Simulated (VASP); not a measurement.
# NbRu (P4/mmm) in VASP: single point with PBEsol

Aim: the single point of NbRu with PBEsol.

Program: VASP 6.6.1. These are calculated values, not measurements. Logs are shortened: lines on timing, memory, paths and dates and some standing lists are left out, and cuts for length are marked.

## (1) The cell of the first run

It takes space group P4/mmm (No. 123, tetragonal). Conventional cell: a = 3.000 Å, b = 3.000 Å, c = 3.380 Å, α = 90.00°, β = 90.00°, γ = 90.00°. Within 3.6 Å of Nb (site symmetry 4/mmm) lie 8 Ru at 2.71 Å and 6 Nb at 3.00 to 3.38 Å. Ru (site symmetry 4/mmm) has 8 Nb at 2.71 Å and 6 Ru at 3.00 to 3.38 Å within 3.6 Å.

## (2) Single point, PBEsol

INCAR

```
PREC = Accurate ; ENCUT = 500
EDIFF = 1E-6 ; ISMEAR = -1
SIGMA = 0.1 ; LREAL = F
LASPH = T ; NELM = 120
ALGO = Normal ; ISIF = 2
LWAVE = F ; LCHARG = F
GGA = PS ; NBANDS = 20
GGA_COMPAT = F
```

KPOINTS

```
regular mesh
0
Gamma
  7 7 6
```

POSCAR

```
NbRu
1.0
    3.0000000000      0.0000000000      0.0000000000
    0.0000000000      3.0000000000      0.0000000000
    0.0000000000      0.0000000000      3.3800000000
Nb Ru
1 1
Direct
    0.0000000000      0.0000000000      0.0000000000
    0.5000000000      0.5000000000      0.5000000000
```

Potentials or basis: VASP PAW PBE potentials, release 64 (Nb_sv, Ru_pv).

Launch:

```bash
cat potpaw_PBE.64/Nb_sv/POTCAR potpaw_PBE.64/Ru_pv/POTCAR > POTCAR
mpirun -np 1 vasp_std > vasp.out
```

OUTCAR:

```text
PREC = Accurate
   ENCUT = 500
   EDIFF = 1E-6
   ISMEAR = -1
   LREAL = F
   LASPH = T
   NELM = 120
   ISIF = 2
   GGA = PS

 ion  position               nearest neighbor table
   1  0.000  0.000  0.000-   2 2.71   2 2.71   2 2.71   2 2.71   2 2.71   2 2.71   2 2.71   2 2.71

   2  0.500  0.500  0.500-   1 2.71   1 2.71   1 2.71   1 2.71   1 2.71   1 2.71   1 2.71   1 2.71

  LATTYP: Found a simple tetragonal cell.
 ALAT       =     3.0000000000
 C/A-ratio  =     1.1266666667

  Lattice vectors:

 A1 = (   3.0000000000,   0.0000000000,   0.0000000000)
 A2 = (   0.0000000000,   3.0000000000,   0.0000000000)
 A3 = (   0.0000000000,   0.0000000000,   3.3800000000)

Analysis of symmetry for initial positions (statically):
=====================================================================
 Subroutine PRICEL returns:
 Original cell was already a primitive cell.

 Routine SETGRP: Setting up the symmetry group for a
 simple tetragonal supercell.

 Subroutine GETGRP returns: Found 16 space group operations
 (whereof 16 operations were pure point group operations)
 out of a pool of 16 trial point group operations.

The static configuration has the point symmetry D_4h.

Analysis of symmetry for dynamics (positions and initial velocities):
=====================================================================
 Subroutine PRICEL returns:
 Original cell was already a primitive cell.

 Routine SETGRP: Setting up the symmetry group for a
 simple tetragonal supercell.

 Subroutine GETGRP returns: Found 16 space group operations
 (whereof 16 operations were pure point group operations)
 out of a pool of 16 trial point group operations.

The dynamic configuration has the point symmetry D_4h.

 Subroutine INISYM returns: Found 16 space group operations
 (whereof 16 operations are pure point group operations),
 and found     1 'primitive' translations

----------------------------------------------------------------------------------------

                                     Primitive cell

  volume of cell :      30.4200

  direct lattice vectors                    reciprocal lattice vectors
     3.000000000  0.000000000  0.000000000     0.333333333  0.000000000  0.000000000
     0.000000000  3.000000000  0.000000000     0.000000000  0.333333333  0.000000000
     0.000000000  0.000000000  3.380000000     0.000000000  0.000000000  0.295857988

  length of vectors
     3.000000000  3.000000000  3.380000000     0.333333333  0.333333333  0.295857988

  position of ions in fractional coordinates (direct lattice)
     0.000000000  0.000000000  0.000000000
     0.500000000  0.500000000  0.500000000

  ion indices of the primitive-cell ions
   primitive index   ion index
                 1           1
                 2           2

----------------------------------------------------------------------------------------

 KPOINTS: regular mesh

Automatic generation of k-mesh.
 Grid dimensions read from file:
 generate k-points for:    7    7    6

 Generating k-lattice:

  Cartesian coordinates                     Fractional coordinates (reciprocal lattice)
     0.047619048  0.000000000  0.000000000     0.142857143  0.000000000  0.000000000
     0.000000000  0.047619048  0.000000000     0.000000000  0.142857143  0.000000000
     0.000000000  0.000000000  0.049309665     0.000000000  0.000000000  0.166666667

  Length of vectors
     0.047619048  0.047619048  0.049309665

  Shift w.r.t. Gamma in fractional coordinates (k-lattice)
     0.000000000  0.000000000  0.000000000

 Subroutine IBZKPT returns following result:
 ===========================================

 Found     40 irreducible k-points:

 Following reciprocal coordinates:
            Coordinates               Weight
  0.000000  0.000000  0.000000      1.000000
  0.142857  0.000000  0.000000      4.000000
  0.285714  0.000000  0.000000      4.000000
  0.428571  0.000000  0.000000      4.000000
  0.142857  0.142857  0.000000      4.000000
  0.285714  0.142857  0.000000      8.000000
[... 16 lines left out ...]
  0.285714  0.000000  0.333333      8.000000
  0.428571  0.000000  0.333333      8.000000
 [... further k-points ...]
   k-points           NKPTS =     40   k-points in BZ     NKDIM =     40   number of bands    NBANDS=     20
   number of dos      NEDOS =    301   number of ions     NIONS =      2
   total plane-waves  NPLWV =  16128
   dimension x,y,z NGX =    24 NGY =   24 NGZ =   28
   dimension x,y,z NGXF=    48 NGYF=   48 NGZF=   56
   ions per type =               1   1
   NGX,Y,Z   is equivalent  to a cutoff of  13.30, 13.30, 13.77 a.u.
   NGXF,Y,Z  is equivalent  to a cutoff of  26.60, 26.60, 27.54 a.u.
 SYSTEM =  unknown system
   PREC   = accura    normal or accurate (medium, high low for compatibility)
   ISTART =      0    job   : 0-new  1-cont  2-samecut
   ICHARG =      2    charge: 1-file 2-atom 10-const
   ISPIN  =      1    spin polarized calculation?
   LNONCOLLINEAR =      F non collinear calculations
   LSORBIT =      F    spin-orbit coupling
   LASPH  =      T    aspherical Exc in radial PAW
   ENCUT  =  500.0 eV  36.75 Ry    6.06 a.u.   5.47  5.47  6.16*2*pi/ulx,y,z
   NELM   =    120;   NELMIN=  2; NELMDL= -5     # of ELM steps
   EDIFF  = 0.1E-05   stopping-criterion for ELM
   LREAL  =      F    real-space projection
   EDIFFG = 0.1E-04   stopping-criterion for IOM
   NSW    =      0    number of steps for IOM
   IBRION =     -1    ionic relax: 0-MD 1-quasi-New 2-CG
   NFREE  =      0    steps in history (QN), initial steepest desc. (CG)
   ISIF   =      2    stress and relaxation
   ISYM   =      2    0-nonsym 1-usesym 2-fastsym
   POTIM  = 0.5000    time-step for ionic-motion
   TEBEG  =    0.0;   TEEND  =   0.0 temperature during run
   PSTRESS=    0.0 pullay stress
   NELECT =      27.0000    total number of electrons
   NUPDOWN=      -1.0000    fix difference up-down
   EMIN   =  10.00;   EMAX   =-10.00  energy-range for DOS
   EFERMI =   0.00;   METHOD = LEGACY
   ISMEAR =    -1;   SIGMA  =   0.10  broadening in eV -4-tet -1-fermi 0-gaus
   EFERMI_NEDOS =   21; number of points for ismear=-14 and -15
   IALGO  =     38    algorithm
   IMIX   =      4    mixing-type and parameters
     AMIX     =   0.40;   BMIX     =  1.00
     AMIX_MAG =   1.60;   BMIX_MAG =  1.00
  volume/ion in A,a.u.               =      15.21       102.64
  Fermi-wavevector in a.u.,A,eV,Ry     =   1.573293  2.973093 33.677844  2.475252
  Thomas-Fermi vector in A             =   2.674599
   LORBIT       =      0    0 simple, 1 ext, 2 COOP (PROOUT), +10 PAW based schemes
   GGA     = PS    functional components
   LHFCALC =     F    Hartree Fock is set to
   AEXX    =    0.0000 exact exchange contribution
   IVDW    =     0    specifies the selected vdW correction
   LEPSILON=     F    determine dielectric tensor
   LRPA    =     F    only Hartree local field effects (RPA)
 non-spin polarized calculation
  energy-cutoff  :      500.00
  volume of cell :       30.42
 maximum number of plane-waves:       805
 NGX is ok and might be reduce to    24
   NGX = 11   NGY = 11   NGZ = 13

 number of electron      27.0000000 magnetization

 Free energy of the ion-electron system (eV)
  ---------------------------------------------------
  ext. energy  EPLUGINS =         0.00000000
  ---------------------------------------------------
  free energy    TOTEN  =       -21.50953472 eV

  energy without entropy =      -21.44461368  energy(sigma->0) =      -21.47707420

 E-fermi :  12.8553     XC(G=0): -13.5679

 val. band max:       12.8447227523   @ k =   0.4286   0.0000   0.5000
 cond. band min:      12.9658924825   @ k =   0.2857   0.0000   0.1667
 fundamental gap:      0.1211697302
 Fermi energy:        12.8553361247

 k-point     1 :       0.0000    0.0000    0.0000
  band No.  band energies     occupation
      1     -42.3409      2.00000
      2     -29.9880      2.00000
      3     -29.8593      2.00000
      4     -29.8593      2.00000
      5     -18.3168      2.00000
      6     -18.1178      2.00000
[... 12 lines left out ...]
     19      19.8066      0.00000
     20      22.9333      0.00000

 k-point     2 :       0.1429    0.0000    0.0000
  band No.  band energies     occupation
      1     -42.3303      2.00000
      2     -29.9822      2.00000
      3     -29.8925      2.00000
      4     -29.8549      2.00000
      5     -18.3142      2.00000
      6     -18.2483      2.00000
[... 12 lines left out ...]
     19      21.6227      0.00000
     20      21.8897      0.00000

 k-point     3 :       0.2857    0.0000    0.0000
  band No.  band energies     occupation
      1     -42.3063      2.00000
      2     -29.9691      2.00000
      3     -29.9663      2.00000
      4     -29.8451      2.00000
      5     -18.5331      2.00000
      6     -18.3085      2.00000
[... 12 lines left out ...]
     19      19.4327      0.00000
     20      23.4801      0.00000

 k-point     4 :       0.4286    0.0000    0.0000
  band No.  band energies     occupation
      1     -42.2870      2.00000
      2     -30.0248      2.00000
      3     -29.9585      2.00000
      4     -29.8372      2.00000
      5     -18.7536      2.00000
      6     -18.3040      2.00000
[... 12 lines left out ...]
     19      18.4835      0.00000
     20      23.4613      0.00000

 k-point     5 :       0.1429    0.1429    0.0000
  band No.  band energies     occupation
      1     -42.3193      2.00000
      2     -29.9767      2.00000
      3     -29.8938      2.00000
      4     -29.8847      2.00000
      5     -18.3094      2.00000
      6     -18.2545      2.00000
[... 12 lines left out ...]
     19      22.5205      0.00000
     20      22.8807      0.00000

 k-point     6 :       0.2857    0.1429    0.0000
  band No.  band energies     occupation
      1     -42.2946      2.00000
      2     -29.9659      2.00000
      3     -29.9644      2.00000
      4     -29.8816      2.00000
      5     -18.5156      2.00000
      6     -18.2986      2.00000
[... 12 lines left out ...]
     19      20.2844      0.00000
     20      23.4635      0.00000

 k-point     7 :       0.4286    0.1429    0.0000
  band No.  band energies     occupation
      1     -42.2746      2.00000
      2     -30.0260      2.00000
      3     -29.9545      2.00000
      4     -29.8761      2.00000
      5     -18.7283      2.00000
      6     -18.2900      2.00000
[... 12 lines left out ...]
     19      18.6362      0.00000
     20      23.4609      0.00000
[... 277 lines left out ...]
 k-point    20 :       0.4286    0.4286    0.1667
  band No.  band energies     occupation
      1     -42.2205      2.00000
      2     -30.0284      2.00000
      3     -30.0268      2.00000
      4     -29.9527      2.00000
      5     -18.6370      2.00000
      6     -18.6311      2.00000
[... 12 lines left out ...]
     19      19.6427      0.00000
     20      23.6115      0.00000

 k-point    21 :       0.0000    0.0000    0.3333
  band No.  band energies     occupation
      1     -42.3358      2.00000
      2     -30.0057      2.00000
      3     -29.8518      2.00000
      4     -29.8518      2.00000
      5     -18.5165      2.00000
      6     -18.1277      2.00000
[... 12 lines left out ...]
     19      16.5644      0.00000
     20      23.4619      0.00000

 k-point    22 :       0.1429    0.0000    0.3333
  band No.  band energies     occupation
      1     -42.3235      2.00000
      2     -30.0071      2.00000
      3     -29.8901      2.00000
      4     -29.8482      2.00000
      5     -18.4965      2.00000
      6     -18.2410      2.00000
[... 12 lines left out ...]
     19      17.5684      0.00000
     20      23.4613      0.00000

 k-point    23 :       0.2857    0.0000    0.3333
  band No.  band energies     occupation
      1     -42.2957      2.00000
      2     -30.0114      2.00000
      3     -29.9743      2.00000
      4     -29.8399      2.00000
      5     -18.5030      2.00000
      6     -18.4371      2.00000
[... 12 lines left out ...]
     19      18.5747      0.00000
     20      23.7757      0.00000

 k-point    24 :       0.4286    0.0000    0.3333
  band No.  band energies     occupation
      1     -42.2732      2.00000
      2     -30.0453      2.00000
      3     -30.0109      2.00000
      4     -29.8333      2.00000
      5     -18.6877      2.00000
      6     -18.4083      2.00000
[... 12 lines left out ...]
     19      17.8754      0.00000
     20      23.7956      0.00000

 [... further k-points ...]

------------------------ aborting loop because EDIFF is reached ----------------------------------------

  FORCE on cell =-STRESS in cart. coord.  units (eV):
  Direction    XX          YY          ZZ          XY          YZ          ZX
  --------------------------------------------------------------------------------------
  -------------------------------------------------------------------------------------
  Total        1.1391347      1.1391347      0.2821163      0.0000000      0.0000000     -0.0000000
  in kB       59.9965762     59.9965762     14.8586551      0.0000000      0.0000000     -0.0000000
  external PRESSURE =      44.9506025 kB  Pullay stress =       0.0000000 kB

 VOLUME and BASIS-vectors are now :
 -----------------------------------------------------------------------------
  energy-cutoff  :      500.00
  volume of cell :       30.42
      direct lattice vectors                 reciprocal lattice vectors
     3.000000000  0.000000000  0.000000000     0.333333333  0.000000000  0.000000000
     0.000000000  3.000000000  0.000000000     0.000000000  0.333333333  0.000000000
     0.000000000  0.000000000  3.380000000     0.000000000  0.000000000  0.295857988

 POSITION                                       TOTAL-FORCE (eV/Angst)
 -----------------------------------------------------------------------------------
      0.00000      0.00000      0.00000         0.000000      0.000000      0.000000
      1.50000      1.50000      1.69000         0.000000      0.000000      0.000000
 -----------------------------------------------------------------------------------
    total drift:                                0.000000      0.000000     -0.000000

  FREE ENERGIE OF THE ION-ELECTRON SYSTEM (eV)
  ---------------------------------------------------
  free  energy   TOTEN  =       -21.5095347241 eV

  energy  without entropy=      -21.4446136791  energy(sigma->0) =      -21.47707420
```

Run time: 23 s. Hardware: 1 thread of Intel Xeon Platinum 8259CL at 2.50GHz (Skylake/Cascade Lake), shared host; peak memory 0.15 GiB.

What came out:

```yaml
Free_energy: -21.5095 eV
Pressure: 4.5 GPa
Band_gap_on_the_k_mesh: zero (an odd number of electrons rules out a gap without spin polarisation)
```

Stress tensor (GPa, compression positive):
```
6.00 0.00 0.00
0.00 6.00 0.00
0.00 0.00 1.49
```

Caveat: the cell stands under pressure; the PAW data sets were made with another functional, which shifts forces and pressure a little.
